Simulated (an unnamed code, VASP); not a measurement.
## Cross-check of Bi (Bismuth) between VASP and the unnamed code

One calculation is typed for both programs; each brings its own data sets. How far apart do they land? Of the first pair: The structure shown is the end of the unnamed-code relaxation below.

Method: plane waves, with VASP 6.6.1 beside it; LDA, in the unnamed code.

### 1. Set-up

It takes space group R-3m (No. 166, trigonal). Conventional cell: a = 4.461 Å, b = 4.461 Å, c = 11.846 Å, α = 90.00°, β = 90.00°, γ = 120.00°. Nearest to Bi lie 3 Bi at 3.05 Å.

As a file:

```cif
data_structure
_symmetry_space_group_name_H-M 'P 1'
_symmetry_Int_Tables_number 1
_cell_length_a 4.7142
_cell_length_b 4.7142
_cell_length_c 4.7142
_cell_angle_alpha 56.473
_cell_angle_beta 56.473
_cell_angle_gamma 56.473
_cell_volume 68.04
loop_
_atom_site_label
_atom_site_type_symbol
_atom_site_fract_x
_atom_site_fract_y
_atom_site_fract_z
_atom_site_occupancy
Bi1 Bi 0.23580 0.23580 0.23580 1
Bi2 Bi 0.76420 0.76420 0.76420 1
```

### 2. The unnamed code: relaxation, LDA

The unnamed code runs on its PAW soft_1 files.

This run makes the geometry at which the two programs are then compared.

File input.yaml:

```yaml
crystal:
  lattice:
    - [2.2356605461, 1.2907592181, 3.9485641]
    - [-2.2356605461, 1.2907592181, 3.9485641]
    - [0.0, -2.5815184362, 3.9485641]
  atoms:
    - { symbol: Bi, position: [0.2362627685, 0.2362627681, 0.2362627685] }
    - { symbol: Bi, position: [0.7637372315, 0.7637372319, 0.7637372315] }
  conventional_axes: [[1, -1, 0], [0, 1, -1], [1, 1, 1]]
kpoints:
  mp_grid: { grid: [12, 12, 12] }
hamiltonian:
  xc: lda
  pseudopotentials: { kind: paw, paw: { folder: soft_1 }, xc_functional: pbe }
scf:
  occupations: { method: methfessel_paxton, width: 0.2 }
output:
  forces: true
  stress: true
  eigenvalues: true
relax:
  adjacent_minimum: "off"
  f_tol: 0.001
  max_steps: 60
  cell: { stress_tol: 0.01, fix: [c, angles] }
```

The run is started by

```
$ dft run input.yaml --threads 4 --pin off --max-ram 10240MiB --backend cpu --events-out ev --progress --plain --runs-dir out
```

Numbers of over 12 decimals in the logs are rounded to 6 here.

Output:

```text
Warning: crystal.symmetry: narrowed to the stabiliser of the fixed cell quantities (relax.cell.fix) — unitary ops 12 → 4. The narrowing is safe, since a smaller group never makes results wrong: the run goes on under it, on as many k-points as the starting group would need, or more. Excluded: 8 operations that would move a fixed cell quantity at a test strain (relax.cell.fix fixes c, alpha, beta, gamma). The cell can leave their symmetry as it relaxes.
Engine: dft, aarch64-unknown-linux-gnu
Pseudopotentials: kind: paw
Pseudopotential: Bi, paw, valence charge 15, recommended cutoff 420 eV (normal), soft_1/Bi.paw
Functional definition: SPW92
  exchange = slater_x
  correlation = pw_c
Crystal: 2 atoms, lattice volume = 68.366 Å³
Basis set: ecut = 420 eV, 1321 PW (Γ)
Bands: 19, of which v1, the nominal top of the filled ones, is band 15 counted from 1 (14 counted from 0)
Symmetry: 4 space group operations
k-points: 476 of 1728
Non-local potential: Bi, projectors of the file, l = 0: 2, l = 1: 2, l = 2: 2, l = 3: 1
PAW form: soft (Blöchl's): semilocal exchange-correlation on the pseudo side does not see the compensation charge
PAW frozen core: Bi, regenerated for the run's functional, and the local potential with it (the file was generated under x = pbe(κ = 0.804, μ = 0.219515), c = pbe(β = 0.066725))
PAW one-centre angular grid: Bi, 590 points (default); XC on 64 Gauss nodes
Initial density: superposition of atomic densities (chi_scale 0.1, normalization cell)
Initial wavefunctions: pseudopotential atomic-orbital guess
Functional: x = slater, c = lda
SCF iter   1: F=—  HF=-24175.704611 eV  |F-HF|=—  |Δ(HF+E_count)|=         —  Δρ=1.17e-2  dr2=8.27e-2  ethr=3.10e-3  ⟨swp⟩=5.5  Hψ=43679  notcnv=0
preconditioner: auto → Kerker (q_TF=auto, 2.378 Å⁻¹)  [metal: Δε(μ)=0.031 eV  Ē_g=20.238 eV  σ=0.200 eV  W_gap=0.13  n_scr=14 (ndim 8)  ℏωp=24.6 eV  f_vac=0.000  D(μ)=0.24/eV (n_scr^D=0)]
SCF iter   2: F=—  HF=-24175.687543 eV  |F-HF|=—  |Δ(HF+E_count)|=   1.71e-2  S|Δr|=    0.00e0  Δρ=7.37e-3  dr2=3.54e-2  ethr=2.76e-4  ⟨swp⟩=1.0  Hψ=12852  notcnv=0
SCF iter   3: F=—  HF=-24175.679515 eV  |F-HF|=—  |Δ(HF+E_count)|=   8.03e-3  S|Δr|=    0.00e0  Δρ=1.04e-3  dr2=1.30e-3  ethr=1.18e-4  ⟨swp⟩=2.1  Hψ=16226  notcnv=0
SCF iter   4: F=—  HF=-24175.679310 eV  |F-HF|=—  |Δ(HF+E_count)|=   2.05e-4  S|Δr|=    0.00e0  Δρ=3.48e-4  dr2=1.31e-4  ethr=4.34e-6  ⟨swp⟩=3.0  Hψ=16200  notcnv=0
SCF iter   5: F=—  HF=-24175.679304 eV  |F-HF|=—  |Δ(HF+E_count)|=   5.85e-6  S|Δr|=    0.00e0  Δρ=1.58e-4  dr2=2.13e-5  ethr=4.38e-7  ⟨swp⟩=2.0  Hψ=15954  notcnv=0
SCF iter   6: F=—  HF=-24175.679294 eV  |F-HF|=—  |Δ(HF+E_count)|=   1.01e-5  S|Δr|=    0.00e0  Δρ=2.27e-5  dr2=5.28e-7  ethr=7.10e-8  ⟨swp⟩=2.0  Hψ=16190  notcnv=0
SCF iter   7: F=-24175.679294 eV  HF=-24175.679294 eV  |F-HF|=9.64e-9  |Δ(HF+E_count)|=   3.07e-8  S|Δr|=    0.00e0  Δρ=5.72e-6  dr2=4.07e-8  ethr=3.33e-10  ⟨swp⟩=6.1  Hψ=44377  notcnv=0
SCF 1 converged in 7 iterations: F = -24175.679294 eV  dr2 = 4.07e-8
  greatest PAW one-centre occupation: 0.988 electrons in one spin orbital (limit 2), on the Bi atom at site 1 (counted from 0), in its partial waves of l = 2
relax step   1: F+E_penalty+E_count = -24175.67929433 eV  Δ(F+E_penalty+E_count) = +0.000e0 eV  max|allowed force component| = 5.995e-2 eV/Å  Δτ_max = 0.0000 Å  P = -0.680 GPa  Ω = 68.366 Å³  fix = [c, alpha, beta, gamma]  reactions: c -1.285 GPa; alpha -0.000, beta +0.000, gamma -0.000 GPa/rad  (7 SCF iters, dr2 threshold 1.00e-7 eV, accepted)
[...]
relax step   2: F+E_penalty+E_count = -24175.67974615 eV  Δ(F+E_penalty+E_count) = -4.518e-4 eV  max|allowed force component| = 3.576e-2 eV/Å  Δτ_max = 0.0082 Å  P = -0.057 GPa  Ω = 67.795 Å³  energy of the carried Pulay correction = +4.354e-5 eV  fix = [c, alpha, beta, gamma]  reactions: c -0.721 GPa; alpha +0.000, beta -0.000, gamma +0.000 GPa/rad  (4 SCF iters, dr2 threshold 2.00e-7 eV, accepted)
[...]
relax step   3: F+E_penalty+E_count = -24175.68003540 eV  Δ(F+E_penalty+E_count) = -2.893e-4 eV  max|allowed force component| = 1.683e-3 eV/Å  Δτ_max = 0.0029 Å  P = -0.318 GPa  Ω = 68.040 Å³  energy of the carried Pulay correction = +2.480e-5 eV  fix = [c, alpha, beta, gamma]  reactions: c -0.950 GPa; alpha +0.000, beta -0.000, gamma +0.000 GPa/rad  (4 SCF iters, dr2 threshold 1.89e-7 eV, accepted)
[...]
relax step   4: F+E_penalty+E_count = -24175.68003572 eV  Δ(F+E_penalty+E_count) = -3.196e-7 eV  max|allowed force component| = 2.899e-4 eV/Å  Δτ_max = 0.0002 Å  P = -0.314 GPa  Ω = 68.041 Å³  energy of the carried Pulay correction = +2.476e-5 eV  fix = [c, alpha, beta, gamma]  reactions: c -0.945 GPa; alpha +0.000, beta -0.000, gamma +0.000 GPa/rad  (4 SCF iters, dr2 threshold 1.77e-10 eV, accepted)
[...]
relax step   5: F+E_penalty+E_count = -24175.68001112 eV  Δ(F+E_penalty+E_count) = +2.460e-5 eV  max|allowed force component| = 2.934e-4 eV/Å  Δτ_max = 0.0000 Å  P = -0.314 GPa  Ω = 68.041 Å³  fix = [c, alpha, beta, gamma]  reactions: c -0.945 GPa; alpha +0.000, beta -0.000, gamma +0.000 GPa/rad  stress off target by 7.26e-4 GPa on what of the cell is left free  SCF on the basis re-selected at this cell (its energy is not comparable with the rows above)  (5 SCF iters)
basis re-selected at this cell: Δ(F+E_penalty+E_count) = +2.460e-5 eV, ΔP = -0.000 GPa vs the last step (what re-selecting the basis moved, of the pressure what is left beyond the Pulay correction that the steps carried, after the strain that the cell walked since its last selection, with what the two solves' SCF thresholds leave and, on support functions, any second-order correction that the steps lacked; it is no m [...]
SCF converged after 5 iterations
Stability not checked: this state was not tested for a lower state beside it, because cold or Methfessel-Paxton smearing, or corrected tetrahedra, fill the levels in a way that the test cannot read (fill_not_monotonic; see scf.lower_state_search)
Free energy (F): -24175.680011 eV
Harris-Foulkes:  -24175.680011 eV  (|F-HF|=7.28e-12)
Internal energy: -24175.681275 eV  (E = F + TS)
E sigma→0 (E₀):  -24175.680327 eV
Entropy (-TS):   0.001264 eV (0.632 meV/atom)
Fermi energy:    9.913413 eV
--- Per-component energies (eV) ---
  E_band       = -211.778797
  E_kinetic    = 511.040439
  E_local      = -2671.749142  (includes V_loc(G=0)·N_el)
  E_nonlocal   = 825.162228
  E_hartree    = 991.720028
  E_xc         = -301.681230
  E_vxc        = -263.400760  (∫ρ·V_xc dr)
  E_paw        = -20705.232301  (= ΣΔE_a)
  E_vpaw       = -596.272044  (= ΣTr[D̂ρ^β])
  E_aug_tail   = 0.000422  (compensation charges beyond the density's cutoff)
  E_ewald      = -2824.932077
  E_core_change = -0.009642  (= ΣΔE_core)
  E_smearing   = 0.001264  (= −TS)
  E_closure    = -0.000000  (closes the sum)
  Σ components = -24175.680011   (vs F -24175.680011, Δ=0.00e0)
--- Forces (eV/Å), atoms counted from 1 ---
  atom   1  Bi     0.00000001    -0.00000000    -0.00029338
  atom   2  Bi    -0.00000001     0.00000000     0.00029338
  max |Σ_I F_I| component: 0.00e0 eV/Å
--- Stress (GPa, compression-positive) ---
        0.000726      -0.000000       0.000000
       -0.000000       0.000726      -0.000000
        0.000000      -0.000000      -0.944762
  P = ⅓ Tr σ = -0.3144 GPa (-3.144 kbar)
--- Band table (eV; the first three rows and the last of 476) ---
  k-point 0: bands = [... 11 lower, 2.4192, 8.1698, 8.7357, 8.7357, 12.5869, 12.9202, 12.9202, 15.4272]
  k-point 1: bands = [... 11 lower, 2.2588, 8.2166, 8.7198, 8.7302, 12.4609, 12.5757, 12.7403, 15.2267]
  k-point 2: bands = [... 11 lower, 1.8160, 8.3156, 8.7150, 8.7213, 11.7665, 12.1839, 12.2923, 14.9624]
  k-point 475: bands = [... 11 lower, -0.3073, 9.1522, 9.4283, 9.4283, 10.5881, 10.5881, 10.6671, 16.9962]
--- Relaxed structure (4 steps of the walk, 4 accepted, 1 SCFs on fresh bases) ---
  F+E_penalty+E_count = -24175.68001112 eV   max|allowed force component| = 2.934e-4 eV/Å   (the final SCF, on the basis selected at the relaxed cell)
  cell:  # Å, volume = 68.0407 Å³
    - [2.230331, 1.287682, 3.9485641]
    - [-2.230331, 1.287682, 3.9485641]
    - [2.7453927911846774e-19, -2.575365, 3.9485641]
  atoms:
    - { symbol: Bi, position: [0.235804, 0.235804, 0.235804] }
    - { symbol: Bi, position: [0.764196, 0.764196, 0.764196] }
```

It took 38 s on 4 threads of Arm Neoverse V1, shared host; peak memory 0.75 GiB.

### 3. VASP: single point, LDA, cell relaxed in part, pair 1

The same cell, functional (in two slightly different forms), mesh and smearing now go to VASP, with its own data sets.

Lines of VASP's logs that name or quote its potential files are left out.

File INCAR:

```
SYSTEM = Bi
PREC = Accurate
ENCUT = 500
EDIFF = 1E-06
NELM = 120
ISMEAR = 1
SIGMA = 0.2
LREAL = .FALSE.
ALGO = Normal
GGA = CA
NBANDS = 21
LORBIT = 11
LWAVE = .FALSE.
LCHARG = .FALSE.
ISIF = 2
LASPH = .TRUE.
GGA_COMPAT = .FALSE.
KPAR = 2
```

File POSCAR:

```
Bi
1.0
    2.2303314771      1.2876824787      3.9485641000
   -2.2303314771      1.2876824787      3.9485641000
    0.0000000000     -2.5753649573      3.9485641000
Bi
2
Direct
    0.2358038123      0.2358038130      0.2358038123
    0.7641961877      0.7641961870      0.7641961877
```

File KPOINTS:

```
Automatic mesh
0
Gamma
12 12 12
0 0 0
```

PAW data sets: Bi_d (LDA family, release 64).

The run is started by

```
$ mpirun -np 2 vasp_std
```

Output:

```text
[banner, memory and clock lines left out]
running    2 mpi-ranks, on    1 nodes
 distrk:  each k-point on    1 cores,    2 groups
 distr:  one band on    1 cores,    1 groups

 POSCAR found type information on POSCAR Bi
 POSCAR found :  1 types and       2 ions
 LDA part: xc-table for (Slater(with rela. corr.)+CA(PZ))
 , standard interpolation
 POSCAR, INCAR and KPOINTS ok, starting setup
 FFT: planning ... GRIDC
 FFT: planning ... GRID_SOFT
 FFT: planning ... GRID
 WAVECAR not read
 entering main loop
       N       E                     dE             d eps       ncg     rms          rms(c)
DAV:   1     0.300488122398E+03    0.30049E+03   -0.16071E+04  7938   0.169E+03
DAV:   2     0.160396151274E+02   -0.28445E+03   -0.27839E+03  7993   0.438E+02
DAV:   3    -0.825463743078E+01   -0.24294E+02   -0.23987E+02  9371   0.146E+02
DAV:   4    -0.910113927812E+01   -0.84650E+00   -0.84583E+00  9446   0.300E+01
DAV:   5    -0.914211857843E+01   -0.40979E-01   -0.40978E-01 11366   0.590E+00    0.109E+00
DAV:   6    -0.912627732297E+01    0.15841E-01   -0.19522E-02 10387   0.151E+00    0.634E-01
DAV:   7    -0.911893281197E+01    0.73445E-02   -0.13540E-02  9899   0.128E+00    0.104E-01
DAV:   8    -0.911888431592E+01    0.48496E-04   -0.14846E-03  9098   0.476E-01    0.168E-02
DAV:   9    -0.911888921841E+01   -0.49025E-05   -0.73365E-05 11919   0.776E-02    0.906E-03
DAV:  10    -0.911888900669E+01    0.21172E-06   -0.35744E-06  7988   0.150E-02
   1 F= -.91188890E+01 E0= -.91193247E+01  d E =0.130694E-02
```

Hardware: 2 MPI ranks of Intel Xeon Platinum 8488C (Sapphire Rapids), shared host.

From OUTCAR (step 3):

```text
ion  position               nearest neighbor table
   1  0.236  0.236  0.236-   2 3.05   2 3.05   2 3.05   2 3.46   2 3.46   2 3.46
   2  0.764  0.764  0.764-   1 3.05   1 3.05   1 3.05   1 3.46   1 3.46   1 3.46

  LATTYP: Found a trigonal (rhomboedric) cell.
 ALAT       =     4.7141980352
 COS(alpha) =     0.5523349619

 Subroutine GETGRP returns: Found 12 space group operations
 (whereof 12 operations were pure point group operations)

The static configuration has the point symmetry D_3d.

 Found    189 irreducible k-points:

   k-points           NKPTS =    189   k-points in BZ     NKDIM =    189   number of bands    NBANDS=     21

   dimension x,y,z NGX =    36 NGY =   36 NGZ =   36
   dimension x,y,z NGXF=    72 NGYF=   72 NGZF=   72

   ENCUT  =  500.0 eV  36.75 Ry    6.06 a.u.   8.60  8.60  8.60*2*pi/ulx,y,z

   NELECT =      30.0000    total number of electrons

 k-points in reciprocal lattice and weights: Automatic mesh
   0.00000000  0.00000000  0.00000000       0.001
   0.08333333 -0.00000000 -0.00000000       0.003
   0.16666667  0.00000000 -0.00000000       0.003
   0.25000000  0.00000000 -0.00000000       0.003
   0.33333333  0.00000000 -0.00000000       0.003
   0.41666667 -0.00000000 -0.00000000       0.003
   0.50000000  0.00000000 -0.00000000       0.002
   0.08333333  0.08333333 -0.00000000       0.003
   0.16666667  0.08333333 -0.00000000       0.007
[...]
-0.41666667  0.50000000  0.41666667       0.003
   0.50000000  0.50000000  0.50000000       0.001

 average (electrostatic) potential at core
       1-104.3585       2-104.3585

 E-fermi :   6.4970

 k-point     1 :       0.0000    0.0000    0.0000
  band No.  band energies     occupation
    ...
     11      -6.8286      2.00000
     12      -0.9047      2.00000
     13       4.7402      2.00000
     14       5.3052      2.00000
     15       5.3052      2.00000
     16       9.1509     -0.00000
     17       9.4919     -0.00000
     18       9.4919     -0.00000
     19      11.9888      0.00000
     20      12.3549      0.00000
    ...

 k-point     2 :       0.0833   -0.0000   -0.0000
  band No.  band energies     occupation
    ...
     11      -6.7600      2.00000
     12      -1.0684      2.00000
     13       4.7872      2.00000
     14       5.2914      2.00000
     15       5.2996      2.00000
     16       9.0305     -0.00000
     17       9.1488     -0.00000
     18       9.3119     -0.00000
     19      11.7808      0.00000
     20      11.9512      0.00000
    ...

 k-point     3 :       0.1667    0.0000   -0.0000
  band No.  band energies     occupation
    ...
     11      -6.5558      2.00000
     12      -1.5196      2.00000
     13       4.8855      2.00000
     14       5.2901      2.00000
     15       5.2925      2.00000
     16       8.3494     -0.00000
     17       8.7526     -0.00000
     18       8.8638     -0.00000
     19      11.5163      0.00000
     20      12.0631      0.00000
    ...

  Total        0.0370886      0.0370886     -0.3758463      0.0000000     -0.0000000      0.0000000
  in kB        0.8733392      0.8733392     -8.8501823      0.0000000     -0.0000000      0.0000000
  external PRESSURE =      -2.3678346 kB  Pullay stress =       0.0000000 kB

  energy-cutoff  :      500.00
  volume of cell :       68.04
      direct lattice vectors                 reciprocal lattice vectors
     2.230331477  1.287682479  3.948564100     0.224181923  0.129431494  0.084418874
    -2.230331477  1.287682479  3.948564100    -0.224181923  0.129431494  0.084418874
     0.000000000 -2.575364957  3.948564100     0.000000000 -0.258862987  0.084418874

 POSITION                                       TOTAL-FORCE (eV/Angst)
 -----------------------------------------------------------------------------------
     -0.00000      0.00000      2.79326         0.000000      0.000000      0.020704
      0.00000     -0.00000      9.05243         0.000000     -0.000000     -0.020704
 -----------------------------------------------------------------------------------
    total drift:                               -0.000000      0.000000     -0.000000

  FREE ENERGIE OF THE ION-ELECTRON SYSTEM (eV)
  ---------------------------------------------------
  free  energy   TOTEN  =        -9.1188890067 eV

  energy  without entropy=       -9.1201959444  energy(sigma->0) =       -9.11932465

 total charge
# of ion       s       p       d       tot
------------------------------------------
    1        1.533   1.380   9.913  12.826
    2        1.533   1.380   9.913  12.826
--------------------------------------------------
tot          3.065   2.760  19.827  25.652

[... 3 further parts left out ...]
```

The run ends at a pressure of -0.24 GPa, with forces up to 0.021 eV/Å.

### 4. Side by side

Known differences besides the potentials themselves: the two LDA forms differ slightly; the cutoff is 420 eV in the unnamed code and 500 eV in VASP; VASP's log shows a relativistic correction to its local exchange, the unnamed code's none; the unnamed code's pressure holds a Pulay correction, VASP's none. Total energies have different zeros and are not compared.

Compared:

| quantity | unnamed code | VASP | difference |
| --- | --- | --- | --- |
| pressure (GPa) | -0.31 | -0.24 | -0.08 |

The largest component of a force difference here is 21 meV/Å.

### 5. The unnamed code: relaxation, LDA

The two programs are compared at the cell with which this relaxation starts, whose forces are those of its first step. The cell compared in this pair holds 68.70 Å³, against 68.04 Å³ for the pair before.

The structure compared here is the start of the unnamed-code relaxation; VASP solves that cell, so the two are compared at the walk's first step.

input.yaml, the sections that differ from step 2:

```yaml
crystal:
  lattice:
    - [2.2303314771, 1.2876824787, 3.9868996738]
    - [-2.2303314771, 1.2876824787, 3.9868996738]
    - [0.0, -2.5753649573, 3.9868996738]
  atoms:
    - { symbol: Bi, position: [0.2358038123, 0.235803813, 0.2358038123] }
    - { symbol: Bi, position: [0.7641961877, 0.764196187, 0.7641961877] }
  conventional_axes: [[1, -1, 0], [0, 1, -1], [1, 1, 1]]
# kpoints, hamiltonian, scf, output, relax: as in step 2
```

The run is started by

```
$ dft run input.yaml --threads 4 --pin off --max-ram 10240MiB --backend cpu --events-out ev --progress --plain --runs-dir out
```

Output:

```text
[...]
Crystal: 2 atoms, lattice volume = 68.701 Å³
Basis set: ecut = 420 eV, 1327 PW (Γ)
Bands: 19, of which v1, the nominal top of the filled ones, is band 15 counted from 1 (14 counted from 0)
Symmetry: 4 space group operations
k-points: 476 of 1728
[...]
k-point 475: bands = [... 11 lower, -0.3448, 9.1089, 9.3798, 9.3798, 10.5848, 10.5848, 10.6555, 16.8303]
--- Relaxed structure (4 steps of the walk, 4 accepted, 1 SCFs on fresh bases) ---
[...]
cell:  # Å, volume = 68.3834 Å³
    - [2.225165, 1.284700, 3.986900]
    - [-2.225165, 1.284700, 3.986900]
    - [-2.665778798542966e-19, -2.569399, 3.986900]
  atoms:
    - { symbol: Bi, position: [0.235342, 0.235342, 0.235342] }
    - { symbol: Bi, position: [0.764658, 0.764658, 0.764658] }
[key lines of the parts left out:]
SCF converged after 5 iterations
Free energy (F): -24175.675570 eV
Fermi energy:    9.849358 eV
P = ⅓ Tr σ = -0.4030 GPa (-4.030 kbar)
```

Wall time 39 s (4 threads of Arm Neoverse V1, shared host); peak memory 0.76 GiB.

[end of part 1 of 2]

[Lines on the potential files, build, host, timing and source positions are cut from VASP's logs without a mark.]

[Logs are printed without paths, hosts, clocks, repeated set-up lines and the standing remarks that a program may print on its own settings, such as how far it seeks lower states.]

[Hosts, paths, dates, database ids (printed as entryN), source tags and the programs' standing remarks are cut or masked in the printed files.]

[VASP runs that did not converge can be left out without a line of their own.]
